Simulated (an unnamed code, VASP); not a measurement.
# Sr2Si (Pnma) in two plane-wave programs

Aim: how closely do two programs agree when they are given the same cell, functional and k mesh? The cell is taken from a series of runs on this material, whose earlier steps may have relaxed, scaled, displaced or heated it; both programs get it as it stands.

Program: the unnamed code. Level of theory: plane waves, with VASP 6.6.1 beside it; PBE. Results are calculated unless marked as measured.

## (1) Set-up

It takes space group Pnma (No. 62, orthorhombic). The conventional cell has a = 8.107 Å, b = 5.153 Å, c = 9.594 Å, α = 90.00°, β = 90.00°, γ = 90.00°. Sr has 5 Si at 3.26 to 3.83 Å and 5 Sr at 3.76 to 3.84 Å nearest. Nearest to Sr lie 4 Si at 3.18 to 3.24 Å. Si has 9 Sr at 3.18 to 3.83 Å nearest. Farther neighbours are not listed.

## (2) VASP: relaxation of cell and atoms, PBE

The relaxed volume is the usual yardstick between codes: in a stiff, nearly cubic crystal its relative difference is about their pressure difference at one cell divided by the bulk modulus.

Lines of VASP's logs that name or quote its potential files are left out.

Contents of INCAR:

```
SYSTEM = Sr2Si
PREC = Accurate
ENCUT = 500
EDIFF = 1E-07
NELM = 120
ISMEAR = -1
SIGMA = 0.01
LREAL = .FALSE.
ALGO = Normal
GGA = PE
NBANDS = 60
LORBIT = 11
LWAVE = .FALSE.
LCHARG = .FALSE.
ISIF = 3
IBRION = 2
NSW = 80
EDIFFG = -0.005
LASPH = .TRUE.
GGA_COMPAT = .FALSE.
NELMIN = 4
EFERMI = MIDGAP
KPAR = 2
```

Contents of POSCAR:

```
Sr2Si
1.0
    8.1074920000      0.0000000000      0.0000000000
    0.0000000000      5.1525520000      0.0000000000
    0.0000000000      0.0000000000      9.5940170000
Sr Si
8 4
Direct
    0.9818556713      0.7500000000      0.8255153186
    0.0181443287      0.2500000000      0.1744846814
    0.4818556713      0.7500000000      0.6744847336
    0.5181443287      0.2500000000      0.3255153707
    0.6514308001      0.2500000000      0.9216770202
    0.3485691999      0.7500000000      0.0783230841
    0.1514308001      0.2500000000      0.5783230319
    0.8485691999      0.7500000000      0.4216769681
    0.2527607798      0.2500000000      0.8983749977
    0.7472392202      0.7500000000      0.1016251066
    0.7527607798      0.2500000000      0.6016251587
    0.2472392202      0.7500000000      0.3983749456
```

Contents of KPOINTS:

```
Automatic mesh
0
Gamma
4 5 3
0 0 0
```

Potentials, in the order of the species: Sr_sv and Si (PBE family, release 64).

Started as:

```sh
> mpirun -np 2 vasp_std
```

Numbers of over 12 decimals in the logs are rounded to 6 here.

Output:

```text
[banner, memory and clock lines left out]
running    2 mpi-ranks, on    1 nodes
 distrk:  each k-point on    1 cores,    2 groups
 distr:  one band on    1 cores,    1 groups

 POSCAR found type information on POSCAR SrSi
 POSCAR found :  2 types and      12 ions
 LDA part: xc-table for (Slater+PW92), standard interpolation
 POSCAR, INCAR and KPOINTS ok, starting setup
 FFT: planning ... GRIDC
 FFT: planning ... GRID_SOFT
 FFT: planning ... GRID
 WAVECAR not read
 entering main loop
       N       E                     dE             d eps       ncg     rms          rms(c)
DAV:   1     0.617341821419E+03    0.61734E+03   -0.43093E+04  2168   0.136E+03
DAV:   2     0.173663854372E+02   -0.59998E+03   -0.58302E+03  2560   0.322E+02
DAV:   3    -0.378061704192E+02   -0.55173E+02   -0.54732E+02  3056   0.725E+01
DAV:   4    -0.415893891634E+02   -0.37832E+01   -0.37705E+01  3304   0.188E+01
DAV:   5    -0.418185886204E+02   -0.22920E+00   -0.22916E+00  2944   0.343E+00    0.414E+01
DAV:   6    -0.392708278232E+02    0.25478E+01   -0.74581E+00  2432   0.541E+00    0.286E+01
DAV:   7    -0.393180552614E+02   -0.47227E-01   -0.42241E+00  3032   0.535E+00    0.333E+00
DAV:   8    -0.391861032271E+02    0.13195E+00   -0.13374E+00  2484   0.212E+00    0.103E+00
DAV:   9    -0.391900678518E+02   -0.39646E-02   -0.67794E-02  2668   0.601E-01    0.398E-01
DAV:  10    -0.391909879049E+02   -0.92005E-03   -0.70304E-03  3072   0.173E-01    0.226E-01
DAV:  11    -0.391912637811E+02   -0.27588E-03   -0.43539E-04  2684   0.852E-02    0.498E-02
DAV:  12    -0.391912909200E+02   -0.27139E-04   -0.56748E-05  3324   0.221E-02    0.229E-02
DAV:  13    -0.391912949499E+02   -0.40298E-05   -0.78157E-06  3004   0.854E-03    0.729E-03
DAV:  14    -0.391912951365E+02   -0.18669E-06   -0.18952E-06  2660   0.409E-03    0.401E-03
DAV:  15    -0.391912940563E+02    0.10803E-05   -0.29258E-07  1900   0.204E-03    0.147E-03
DAV:  16    -0.391912941296E+02   -0.73280E-07   -0.20088E-08  1288   0.585E-04
   1 F= -.39191294E+02 E0= -.39191294E+02  d E =-.391913E+02
[... from here on, the cycles between the ionic steps are left out ...]
   2 F= -.39191888E+02 E0= -.39191888E+02  d E =-.593379E-03
   3 F= -.39191908E+02 E0= -.39191908E+02  d E =-.614117E-03
   4 F= -.39192049E+02 E0= -.39192049E+02  d E =-.141074E-03
   5 F= -.39192294E+02 E0= -.39192294E+02  d E =-.385997E-03
   6 F= -.39192049E+02 E0= -.39192049E+02  d E =-.140366E-03
   7 F= -.39192328E+02 E0= -.39192328E+02  d E =-.419361E-03
   8 F= -.39192455E+02 E0= -.39192455E+02  d E =-.127053E-03
   9 F= -.39192534E+02 E0= -.39192534E+02  d E =-.206020E-03
 curvature:  -4.28 expect dE=-0.188E-03 dE for cont linesearch -0.374E-08
 trial: gam= 0.55994 g(F)=  0.270E-04 g(S)=  0.170E-04 ort =-0.333E-06 (trialstep = 0.265E+01)
 search vector abs. value=  0.834E-04
 bond charge predicted
       N       E                     dE             d eps       ncg     rms          rms(c)
DAV:   1    -0.391925669302E+02   -0.33219E-04   -0.35274E-02  2160   0.690E-01    0.944E-02
DAV:   2    -0.391926196262E+02   -0.52696E-04   -0.12399E-03  2412   0.133E-01    0.384E-02
DAV:   3    -0.391926076094E+02    0.12017E-04   -0.10149E-04  3164   0.296E-02    0.163E-02
DAV:   4    -0.391926037916E+02    0.38179E-05   -0.72422E-06  2564   0.113E-02    0.632E-03
DAV:   5    -0.391926034598E+02    0.33181E-06   -0.10889E-06  2868   0.401E-03    0.309E-03
DAV:   6    -0.391926032309E+02    0.22888E-06   -0.73648E-08  1336   0.108E-03    0.780E-04
DAV:   7    -0.391926031560E+02    0.74921E-07   -0.29493E-08  1220   0.595E-04
  10 F= -.39192603E+02 E0= -.39192603E+02  d E =-.695289E-04
 trial-energy change:   -0.000070  1 .order   -0.000070   -0.000116   -0.000023
 step:   3.3103(harm=  3.3103)  dis= 0.00227  next Energy=   -39.192606 (dE=-0.726E-04)
 reached required accuracy - stopping structural energy minimisation
```

OUTCAR, selected parts (step 2):

```text
ion  position               nearest neighbor table
   1  0.982  0.750  0.826-  10 3.26   9 3.46   9 3.46   7 3.76   7 3.76   5 3.83   5 3.83  11 3.83
                            11 3.83   6 3.84   8 4.02   2 4.23   2 4.23   3 4.30   3 4.30
   2  0.018  0.250  0.174-   9 3.26  10 3.46  10 3.46   8 3.76   8 3.76   6 3.83   6 3.83  12 3.83
                            12 3.83   5 3.84   7 4.02   1 4.23   1 4.23   4 4.30   4 4.30
   3  0.482  0.750  0.674-  12 3.26  11 3.46  11 3.46   5 3.76   5 3.76   7 3.83   7 3.83   9 3.83
                             9 3.83   8 3.84   6 4.02   4 4.23   4 4.23   1 4.30   1 4.30
   4  0.518  0.250  0.326-  11 3.26  12 3.46  12 3.46   6 3.76   6 3.76   8 3.83   8 3.83  10 3.83
                            10 3.83   7 3.84   5 4.02   3 4.23   3 4.23   2 4.30   2 4.30
   5  0.651  0.250  0.922-  11 3.18  10 3.20  10 3.20   9 3.24   3 3.76   3 3.76   1 3.83   1 3.83
                             2 3.84   6 3.86   6 3.86   4 4.02
   6  0.349  0.750  0.078-  12 3.18   9 3.20   9 3.20  10 3.24   4 3.76   4 3.76   2 3.83   2 3.83
                             1 3.84   5 3.86   5 3.86   3 4.02
   7  0.151  0.250  0.578-   9 3.18  12 3.20  12 3.20  11 3.24   1 3.76   1 3.76   3 3.83   3 3.83
                             4 3.84   8 3.86   8 3.86   2 4.02
   8  0.849  0.750  0.422-  10 3.18  11 3.20  11 3.20  12 3.24   2 3.76   2 3.76   4 3.83   4 3.83
                             3 3.84   7 3.86   7 3.86   1 4.02
   9  0.253  0.250  0.898-   7 3.18   6 3.20   6 3.20   5 3.24   2 3.26   1 3.46   1 3.46   3 3.83
                             3 3.83
  10  0.747  0.750  0.102-   8 3.18   5 3.20   5 3.20   6 3.24   1 3.26   2 3.46   2 3.46   4 3.83
                             4 3.83
  11  0.753  0.250  0.602-   5 3.18   8 3.20   8 3.20   7 3.24   4 3.26   3 3.46   3 3.46   1 3.83
                             1 3.83
  12  0.247  0.750  0.398-   6 3.18   7 3.20   7 3.20   8 3.24   3 3.26   4 3.46   4 3.46   2 3.83
                             2 3.83

  LATTYP: Found a simple orthorhombic cell.
 ALAT       =     5.1525520000
 B/A-ratio  =     1.5734905732
 C/A-ratio  =     1.8619932414

 Subroutine GETGRP returns: Found  8 space group operations
 (whereof  2 operations were pure point group operations)

The static configuration has the point symmetry S_2 .
 The point group associated with its full space group is D_2h.

 Found     18 irreducible k-points:

   k-points           NKPTS =     18   k-points in BZ     NKDIM =     18   number of bands    NBANDS=     60

   dimension x,y,z NGX =    60 NGY =   40 NGZ =   70
   dimension x,y,z NGXF=   120 NGYF=   80 NGZF=  140

   ENCUT  =  500.0 eV  36.75 Ry    6.06 a.u.  14.78  9.39 17.49*2*pi/ulx,y,z

   NELECT =      96.0000    total number of electrons

 k-points in reciprocal lattice and weights: Automatic mesh
   0.00000000  0.00000000  0.00000000       0.017
   0.25000000  0.00000000  0.00000000       0.033
   0.50000000  0.00000000  0.00000000       0.017
   0.00000000  0.20000000  0.00000000       0.033
   0.25000000  0.20000000  0.00000000       0.067
   0.50000000  0.20000000  0.00000000       0.033
   0.00000000  0.40000000  0.00000000       0.033
   0.25000000  0.40000000  0.00000000       0.067
   0.50000000  0.40000000  0.00000000       0.033
[...]
0.25000000  0.40000000  0.33333333       0.133
   0.50000000  0.40000000  0.33333333       0.067

 average (electrostatic) potential at core
       1 -38.9682       2 -38.9682       3 -38.9681       4 -38.9682       5 -38.4735
       6 -38.4735       7 -38.4735       8 -38.4735       9 -85.4045      10 -85.4045
      11 -85.4045      12 -85.4045

 E-fermi :   2.8905

 k-point     1 :       0.0000    0.0000    0.0000
  band No.  band energies     occupation
    ...
     44       2.1774      2.00000
     45       2.2028      2.00000
     46       2.2589      2.00000
     47       2.6684      2.00000
     48       2.7139      2.00000
     49       3.0671      0.00000
     50       3.6200      0.00000
     51       3.8336      0.00000
     52       4.0790      0.00000
     53       4.1271      0.00000
    ...

 k-point     2 :       0.2500    0.0000    0.0000
  band No.  band energies     occupation
    ...
     44       2.1444      2.00000
     45       2.2067      2.00000
     46       2.2625      2.00000
     47       2.2967      2.00000
     48       2.6549      2.00000
     49       3.3106      0.00000
     50       3.7648      0.00000
     51       4.0527      0.00000
     52       4.2466      0.00000
     53       4.3215      0.00000
    ...

 k-point     3 :       0.5000    0.0000    0.0000
  band No.  band energies     occupation
    ...
     44       2.0848      2.00000
     45       2.2088      2.00000
     46       2.2088      2.00000
     47       2.4886      2.00000
     48       2.4886      2.00000
     49       3.7044      0.00000
     50       3.7044      0.00000
     51       4.1646      0.00000
     52       4.1646      0.00000
     53       4.5827      0.00000
    ...

  Total        0.0151268     -0.0089485     -0.0089257     -0.0000000      0.0000000      0.0000000
  in kB        0.0601968     -0.0356103     -0.0355195     -0.0000000      0.0000000      0.0000000
  external PRESSURE =      -0.0036443 kB  Pullay stress =       0.0000000 kB

  energy-cutoff  :      500.00
  volume of cell :      402.61
      direct lattice vectors                 reciprocal lattice vectors
     8.127056749  0.000000000  0.000000000     0.123045775  0.000000000  0.000000000
    -0.000000000  5.154289303  0.000000000    -0.000000000  0.194013169  0.000000000
     0.000000000  0.000000000  9.611309120     0.000000000  0.000000000  0.104044099

 POSITION                                       TOTAL-FORCE (eV/Angst)
 -----------------------------------------------------------------------------------
      7.97688      3.86572      7.94630        -0.000642     -0.000000     -0.000945
      0.15018      1.28857      1.66501         0.000642      0.000000      0.000945
      3.91335      3.86572      6.47066        -0.000642     -0.000000      0.000945
      4.21371      1.28857      3.14065         0.000642      0.000000     -0.000945
      5.28675      1.28857      8.86260         0.000141      0.000000     -0.000659
      2.84031      3.86572      0.74871        -0.000141     -0.000000      0.000659
      1.22322      1.28857      5.55436         0.000141      0.000000      0.000659
      6.90384      3.86572      4.05695        -0.000141     -0.000000     -0.000659
      2.05057      1.28857      8.62981         0.000346      0.000000     -0.002409
      6.07649      3.86572      0.98150        -0.000346     -0.000000      0.002409
      6.11410      1.28857      5.78715         0.000346      0.000000      0.002409
      2.01296      3.86572      3.82416        -0.000346     -0.000000     -0.002409
 -----------------------------------------------------------------------------------
    total drift:                               -0.000950      0.000000      0.002261

  FREE ENERGIE OF THE ION-ELECTRON SYSTEM (eV)
  ---------------------------------------------------
  free  energy   TOTEN  =       -39.1926031560 eV

  energy  without entropy=      -39.1926031557  energy(sigma->0) =      -39.19260316

 reached required accuracy - stopping structural energy minimisation

 total charge
# of ion       s       p       d       tot
------------------------------------------
    1        2.033   5.750   0.185   7.968
    2        2.033   5.750   0.185   7.968
    3        2.033   5.750   0.185   7.968
    4        2.033   5.750   0.185   7.968
    5        2.039   5.757   0.232   8.028
    6        2.039   5.757   0.232   8.028
    7        2.039   5.757   0.232   8.028
    8        2.039   5.757   0.232   8.028
    9        0.777   0.841   0.000   1.619
   10        0.777   0.841   0.000   1.619
   11        0.777   0.841   0.000   1.619
   12        0.777   0.841   0.000   1.619
--------------------------------------------------
tot         19.397  49.392   1.668  70.457

[... 3 further parts left out ...]
```

[end of part 1 of 2]

[Lines on the potential files, build, host, timing and source positions are cut from VASP's logs without a mark.]

[Logs are printed without paths, hosts, clocks, repeated set-up lines and the standing remarks that a program may print on its own settings, such as how far it seeks lower states.]

[Hosts, paths, dates, database ids (printed as entryN), source tags and the programs' standing remarks are cut or masked in the printed files.]

[VASP runs that did not converge can be left out without a line of their own.]
